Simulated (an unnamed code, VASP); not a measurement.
# HfO2: VASP beside the unnamed code

Wanted: the spread between two codes on one cell, functional and k mesh. The structure shown is the end of the unnamed-code relaxation below.

Main program and level: unnamed code; plane waves, with VASP 6.6.1 beside it; PBEsol.

## Step 1: The structure

It takes space group P2_1/c (No. 14, monoclinic). The conventional cell has a = 4.916 Å, b = 5.164 Å, c = 4.987 Å, α = 90.00°, β = 97.26°, γ = 90.00°. Nearest to Hf lie 7 O at 2.00 to 2.17 Å. O has 4 Hf at 2.08 to 2.15 Å nearest. Nearest to O lie 3 Hf at 2.00 to 2.17 Å. Farther neighbours and most contacts between anions are not listed.

## Step 2: unnamed code: relaxation, PBEsol

The unnamed code runs on its PAW soft_1 files.

This run makes the geometry at which the two programs are then compared.

File input.yaml:

```yaml
crystal:
  lattice:
    - [5.0965845916, 0.0, -0.0127198884]
    - [0.0, 5.177416024, 0.0]
    - [-0.8680282785, 0.0, 5.1991063682]
  atoms:
    - { symbol: Hf, position: [0.2771526256, 0.0429660143, 0.208155275] }
    - { symbol: Hf, position: [0.7228473744, 0.5429660143, 0.291844725] }
    - { symbol: Hf, position: [0.7228473744, 0.9570339857, 0.791844725] }
    - { symbol: Hf, position: [0.2771526256, 0.4570339857, 0.708155275] }
    - { symbol: O, position: [0.4471511677, 0.7581874864, 0.4800201348] }
    - { symbol: O, position: [0.5528488323, 0.2581874864, 0.0199798652] }
    - { symbol: O, position: [0.5528488323, 0.2418125136, 0.5199798652] }
    - { symbol: O, position: [0.4471511677, 0.7418125136, 0.9800201348] }
    - { symbol: O, position: [0.0711833914, 0.3372533674, 0.340940524] }
    - { symbol: O, position: [0.9288166086, 0.8372533674, 0.159059476] }
    - { symbol: O, position: [0.9288166086, 0.6627466326, 0.659059476] }
    - { symbol: O, position: [0.0711833914, 0.1627466326, 0.840940524] }
kpoints:
  mp_grid: { grid: [6, 6, 6] }
scf:
  occupations: { method: fermi_dirac, width: 0.02 }
hamiltonian:
  xc: pbesol
  pseudopotentials: { kind: paw, paw: { folder: soft_1 }, xc_functional: pbe }
basis:
  ecutwfc: 600
output:
  forces: true
  stress: true
relax:
  f_tol: 0.005
  max_steps: 70
  cell: { stress_tol: 0.02, p_target: 15 }
```

Launch:

```bash
$ dft run input.yaml --threads 4 --pin off --max-ram 10240MiB --backend cpu --events-out ev --progress --plain --runs-dir out
```

Numbers of over 12 decimals in the logs are rounded to 6 here.

Output:

```text
Engine: dft, aarch64-unknown-linux-gnu
Pseudopotentials: kind: paw
Pseudopotential: Hf, paw, valence charge 26, recommended cutoff 420 eV (normal), soft_1/Hf.paw
Pseudopotential: O, paw, valence charge 6, recommended cutoff 420 eV (normal), soft_1/O.paw
Functional definition: PBEsol
  exchange = pbesol_x
  correlation = pbesol_c
Crystal: 12 atoms, lattice volume = 137.132 Å³
Basis set: ecut = 600 eV, 4587 PW (Γ), exchange–correlation on 90×90×90 points (8 copies of the dense FFT grid, shifted against one another)
Bands: 92, of which v1, the nominal top of the filled ones, is band 76 counted from 1 (75 counted from 0)
Symmetry: 4 space group operations
Space group: P21/c (ITA 14), of the structure as read, at distance tolerance 5.2e-5 Å
k-points: 80 of 216
Non-local potential: Hf, projectors of the file, l = 0: 3, l = 1: 2, l = 2: 2, l = 3: 3
Non-local potential: O, projectors of the file, l = 0: 2, l = 1: 2, l = 2: 1
PAW form: soft (Blöchl's): semilocal exchange-correlation on the pseudo side does not see the compensation charge
PAW frozen core: Hf, regenerated for the run's functional, and the local potential with it (the file was generated under x = pbe(κ = 0.804, μ = 0.219515), c = pbe(β = 0.066725))
PAW frozen core: O, regenerated for the run's functional, and the local potential with it (the file was generated under x = pbe(κ = 0.804, μ = 0.219515), c = pbe(β = 0.066725))
PAW one-centre angular grid: Hf, 590 points (default); XC on 64 Gauss nodes
PAW one-centre angular grid: O, 110 points (default); XC on 64 Gauss nodes
Initial density: superposition of atomic densities (chi_scale 0.1, normalization cell, long waves kept (reshape's long-wave potential 0.02 eV rms))
Initial wavefunctions: pseudopotential atomic-orbital guess
Functional: x = pbesol(κ = 0.804, μ = 0.123457), c = pbesol(β = 0.046)
SCF iter   1: F=—  HF=-66907.315721 eV  |F-HF|=—  |Δ(HF+E_count)|=         —  Δρ=9.34e-2  dr2=9.75e0  ethr=3.10e-3  ⟨swp⟩=6.0  Hψ=22657  notcnv=0  defer=309
preconditioner: auto → Resta (q_TF=auto, 2.776 Å⁻¹)  ε∞=4.9  [insulator: Δε(μ)=2.963 eV  Ē_g=19.208 eV  σ=0.020 eV  W_gap=1.00  n_scr=48 (ndim 8)  ℏωp=38.1 eV  f_vac=0.007  D(μ)=0.00/eV (n_scr^D=0)  ε∞_Penn≈4.9]
SCF iter   2: F=—  HF=-66905.081679 eV  |F-HF|=—  |Δ(HF+E_count)|=    2.23e0  Δρ=4.19e-2  dr2=2.25e0  ethr=3.10e-3  ⟨swp⟩=3.0  Hψ=15041  notcnv=0  defer=807
SCF iter   3: F=—  HF=-66904.448561 eV  |F-HF|=—  |Δ(HF+E_count)|=   6.33e-1  Δρ=2.23e-2  dr2=6.87e-1  ethr=1.48e-3  ⟨swp⟩=2.0  Hψ=11467  notcnv=0  defer=807
SCF iter   4: F=—  HF=-66904.281574 eV  |F-HF|=—  |Δ(HF+E_count)|=   1.67e-1  Δρ=8.60e-3  dr2=6.96e-2  ethr=4.52e-4  ⟨swp⟩=3.0  Hψ=13536  notcnv=0  defer=807
SCF iter   5: F=—  HF=-66904.310224 eV  |F-HF|=—  |Δ(HF+E_count)|=   2.87e-2  Δρ=3.46e-3  dr2=2.17e-2  ethr=4.58e-5  ⟨swp⟩=2.0  Hψ=12012  notcnv=0  defer=811
SCF iter   6: F=—  HF=-66904.300879 eV  |F-HF|=—  |Δ(HF+E_count)|=   9.35e-3  Δρ=9.18e-4  dr2=1.14e-3  ethr=1.43e-5  ⟨swp⟩=2.0  Hψ=13124  notcnv=0  defer=811
SCF iter   7: F=—  HF=-66904.302448 eV  |F-HF|=—  |Δ(HF+E_count)|=   1.57e-3  Δρ=5.57e-4  dr2=3.50e-4  ethr=7.51e-7  ⟨swp⟩=2.0  Hψ=12962  notcnv=0  defer=811
SCF iter   8: F=—  HF=-66904.302489 eV  |F-HF|=—  |Δ(HF+E_count)|=   4.14e-5  Δρ=1.43e-4  dr2=2.58e-5  ethr=2.30e-7  ⟨swp⟩=2.0  Hψ=11349  notcnv=0  defer=811
SCF iter   9: F=—  HF=-66904.302397 eV  |F-HF|=—  |Δ(HF+E_count)|=   9.21e-5  Δρ=9.07e-5  dr2=8.33e-6  ethr=1.70e-8  ⟨swp⟩=2.0  Hψ=11948  notcnv=0  defer=811
SCF iter  10: F=—  HF=-66904.302396 eV  |F-HF|=—  |Δ(HF+E_count)|=   7.52e-7  Δρ=1.44e-5  dr2=2.61e-7  ethr=5.48e-9  ⟨swp⟩=2.0  Hψ=11300  notcnv=0  defer=811
SCF iter  11: F=-66904.302397 eV  HF=-66904.302397 eV  |F-HF|=1.11e-8  |Δ(HF+E_count)|=   1.69e-7  Δρ=3.99e-6  dr2=2.23e-8  ethr=6.58e-11  ⟨swp⟩=4.0  Hψ=25838  notcnv=0
SCF 1 converged in 11 iterations: F = -66904.302397 eV  dr2 = 2.23e-8
  greatest PAW one-centre occupation: 0.999 electrons in one spin orbital (limit 2), on the Hf atom at site 3 (counted from 0), in its partial waves of l = 0
relax step   1: F+E_penalty+E_count = -66904.30239654 eV  Δ(F+E_penalty+E_count) = +0.000e0 eV  max|allowed force component| = 1.886e-3 eV/Å  Δτ_max = 0.0000 Å  P = +0.001 GPa  Ω = 137.132 Å³  (11 SCF iters, dr2 threshold 1.00e-7 eV, accepted)
[...]
relax step   7: F+E_penalty+E_count = -66903.77182296 eV  Δ(F+E_penalty+E_count) = -6.449e-2 eV  max|allowed force component| = 2.662e-2 eV/Å  Δτ_max = 0.0201 Å  P = +14.981 GPa  Ω = 125.565 Å³  energy of the carried Pulay correction = +1.668e-3 eV  (6 SCF iters, dr2 threshold 1.20e-6 eV, accepted)
[...]
relax step   8: F+E_penalty+E_count = -66903.77433889 eV  Δ(F+E_penalty+E_count) = -2.516e-3 eV  max|allowed force component| = 3.468e-3 eV/Å  Δτ_max = 0.0029 Å  P = +15.015 GPa  Ω = 125.590 Å³  energy of the carried Pulay correction = +1.666e-3 eV  (6 SCF iters, dr2 threshold 4.43e-8 eV, accepted)
[...]
relax step   9: F+E_penalty+E_count = -66903.77456478 eV  Δ(F+E_penalty+E_count) = -2.259e-4 eV  max|allowed force component| = 5.654e-4 eV/Å  Δτ_max = 0.0004 Å  P = +15.001 GPa  Ω = 125.592 Å³  energy of the carried Pulay correction = +1.665e-3 eV  (5 SCF iters, dr2 threshold 3.71e-9 eV, accepted)
[...]
relax step  10: F+E_penalty+E_count = -66903.77308453 eV  Δ(F+E_penalty+E_count) = +1.480e-3 eV  max|allowed force component| = 5.250e-4 eV/Å  Δτ_max = 0.0000 Å  P = +14.999 GPa  Ω = 125.592 Å³  stress off target by 1.69e-3 GPa  SCF on the basis re-selected at this cell (its energy is not comparable with the rows above)  (6 SCF iters)
basis re-selected at this cell: Δ(F+E_penalty+E_count) = +1.480e-3 eV, ΔP = -0.001 GPa vs the last step (what re-selecting the basis moved, of the pressure what is left beyond the Pulay correction that the steps carried, after the strain that the cell walked since its last selection, with what the two solves' SCF thresholds leave and, on support functions, any second-order correction that the steps lacked; it is no measure of the basis error at this ecutwfc). The dense FFT grid was sized anew with the basis: this SCF ran on 40×45×40 points, the steps before it on 45×45×45, so part of this shift can come from that change (see relax.cell in the input reference). [rest of the remark cut]
SCF converged after 6 iterations
Free energy (F): -66903.773085 eV
Harris-Foulkes:  -66903.773085 eV  (|F-HF|=1.46e-11)
Internal energy: -66903.773085 eV  (E = F + TS)
E sigma→0 (E₀):  -66903.773085 eV
Fermi energy:    16.768815 eV
--- Per-component energies (eV) ---
  E_band       = 107.039286
  E_kinetic    = 2991.234265
  E_local      = -28070.690770  (includes V_loc(G=0)·N_el)
  E_nonlocal   = 711.924819
  E_hartree    = 13427.735784
  E_xc         = -1629.525097
  E_vxc        = -1752.018174  (∫ρ·V_xc dr)
  E_paw        = -31581.154689  (= ΣΔE_a)
  E_vpaw       = -628.884297  (= ΣTr[D̂ρ^β])
  E_aug_tail   = 0.001662  (compensation charges beyond the density's cutoff)
  E_ewald      = -22758.585586
  E_core_change = 5.286528  (= ΣΔE_core)
  E_smearing   = -0.000000  (= −TS)
  E_closure    = 0.000000  (closes the sum)
  Σ components = -66903.773085   (vs F -66903.773085, Δ=0.00e0)
--- Forces (eV/Å), atoms counted from 1 ---
  atom   1  Hf    -0.00052499     0.00022058     0.00033200
  atom   2  Hf     0.00052499     0.00022058    -0.00033200
  atom   3  Hf     0.00052499    -0.00022058    -0.00033200
  atom   4  Hf    -0.00052499    -0.00022058     0.00033200
  atom   5  O      0.00014413    -0.00016814    -0.00000475
  atom   6  O     -0.00014413    -0.00016814     0.00000475
  atom   7  O     -0.00014413     0.00016814     0.00000475
  atom   8  O      0.00014413     0.00016814    -0.00000475
  atom   9  O      0.00032858    -0.00022273    -0.00022615
  atom  10  O     -0.00032858    -0.00022273     0.00022615
  atom  11  O     -0.00032858     0.00022273     0.00022615
  atom  12  O      0.00032858     0.00022273    -0.00022615
  max |Σ_I F_I| component: 0.00e0 eV/Å
--- Stress (GPa, compression-positive) ---
       14.998311      -0.000000       0.000023
       -0.000000      15.000874      -0.000000
        0.000023      -0.000000      14.998472
  P = ⅓ Tr σ = 14.9992 GPa (149.992 kbar)
--- Relaxed structure (9 steps of the walk, 9 accepted, 1 SCFs on fresh bases) ---
  F+E_penalty+E_count = -66903.77308453 eV   max|allowed force component| = 5.250e-4 eV/Å   (the final SCF, on the basis selected at the relaxed cell)
  cell:  # Å, volume = 125.5923 Å³
    - [4.914772, 2.4170448728273038e-17, 0.096134]
    - [2.441758413866233e-17, 5.164444, -5.457480804849398e-17]
    - [-0.726681, -5.889721517059793e-17, 4.933857]
  atoms:
    - { symbol: Hf, position: [0.276592, 0.039119, 0.213040] }
    - { symbol: Hf, position: [0.723408, 0.539119, 0.286960] }
    - { symbol: Hf, position: [0.723408, 0.960881, 0.786960] }
    - { symbol: Hf, position: [0.276592, 0.460881, 0.713040] }
    - { symbol: O, position: [0.441620, 0.762282, 0.490138] }
    - { symbol: O, position: [0.558380, 0.262282, 0.00986245] }
    - { symbol: O, position: [0.558380, 0.237718, 0.509862] }
    - { symbol: O, position: [0.441620, 0.737718, 0.990138] }
    - { symbol: O, position: [0.096026, 0.380218, 0.302046] }
    - { symbol: O, position: [0.903974, 0.880218, 0.197954] }
    - { symbol: O, position: [0.903974, 0.619782, 0.697954] }
    - { symbol: O, position: [0.096026, 0.119782, 0.802046] }
```

Together with a second run for the bands (not shown), it took 5.6 min on 4 threads of Arm Neoverse V1, shared host.

Reading the cycles: dr2 is the Hartree energy of the density residual (eV), the measure of convergence; HF is the Harris–Foulkes estimate of the energy, which meets the free energy F at convergence.

(Continued in part 2 of 2.)

[Lines on the potential files, build, host, timing and source positions are cut from VASP's logs without a mark.]

[Logs are printed without paths, hosts, clocks, repeated set-up lines and the standing remarks that a program may print on its own settings, such as how far it seeks lower states.]

[Hosts, paths, dates, database ids (printed as entryN), source tags and the programs' standing remarks are cut or masked in the printed files.]

[VASP runs that did not converge can be left out without a line of their own.]
